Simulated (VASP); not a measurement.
Input of a VASP 6.6.1 run:

Contents of INCAR:

```
SYSTEM = Ag2Pd3
  ALGO = Fast
  DIPOL = 0.5 0.5 0.500
  EDIFF = 1E-7
  EDIFFG = -0.01
  ENCUT = 520
  GGA = RP
  IBRION = 2
  IDIPOL = 3
  ISIF = 2
  ISMEAR = 0
  LASPH = .True.
  LCHARG = .False.
  LDIPOL = .True.
  LREAL = .False.
  LWAVE = .False.
  NELM = 80
  NSW = 40
  PREC = Accurate
  SIGMA = 0.05
```

Contents of KPOINTS:

```
k-points
0
Gamma
  11 11 1
  0 0 0
```

The input POSCAR:

```
Ag2Pd3
1.0
    2.8140808407      0.0000000000      0.0000000000
   -1.4070404203      2.4370654964      0.0000000000
    0.0000000000      0.0000000000     24.3579816200
Pd Ag
3 2
Selective dynamics
Direct
    0.6666666700      0.3333333400      0.3079072855  F F F
    0.6666666700      0.3333333400      0.5000000000  T T T
    0.6666666700      0.3333333400      0.6920927145  T T T
    0.0000000000      0.0000000000      0.4039536427  F F F
    0.0000000000      0.0000000000      0.5960463573  T T T
```

Potentials or basis: VASP PAW PBE potentials, release 64 (Pd, Ag).

The run is started by

```bash
$ cat potpaw_PBE.64/Pd/POTCAR potpaw_PBE.64/Ag/POTCAR > POTCAR
$ mpirun -np 1 vasp_std > vasp.out
```

(1) What does it give for the band gap on the k mesh?

(2) What does it give for the energy gained by relaxing?

Answers

(1) none (metal or under the smearing width).

(2) 5.3 meV/atom.

Cost: the RPBE relaxation behind this (5 atoms in its input) needed 15 min (wall time) on one MPI rank of AMD EPYC 9R45 (Zen 5). The host was shared with other jobs.
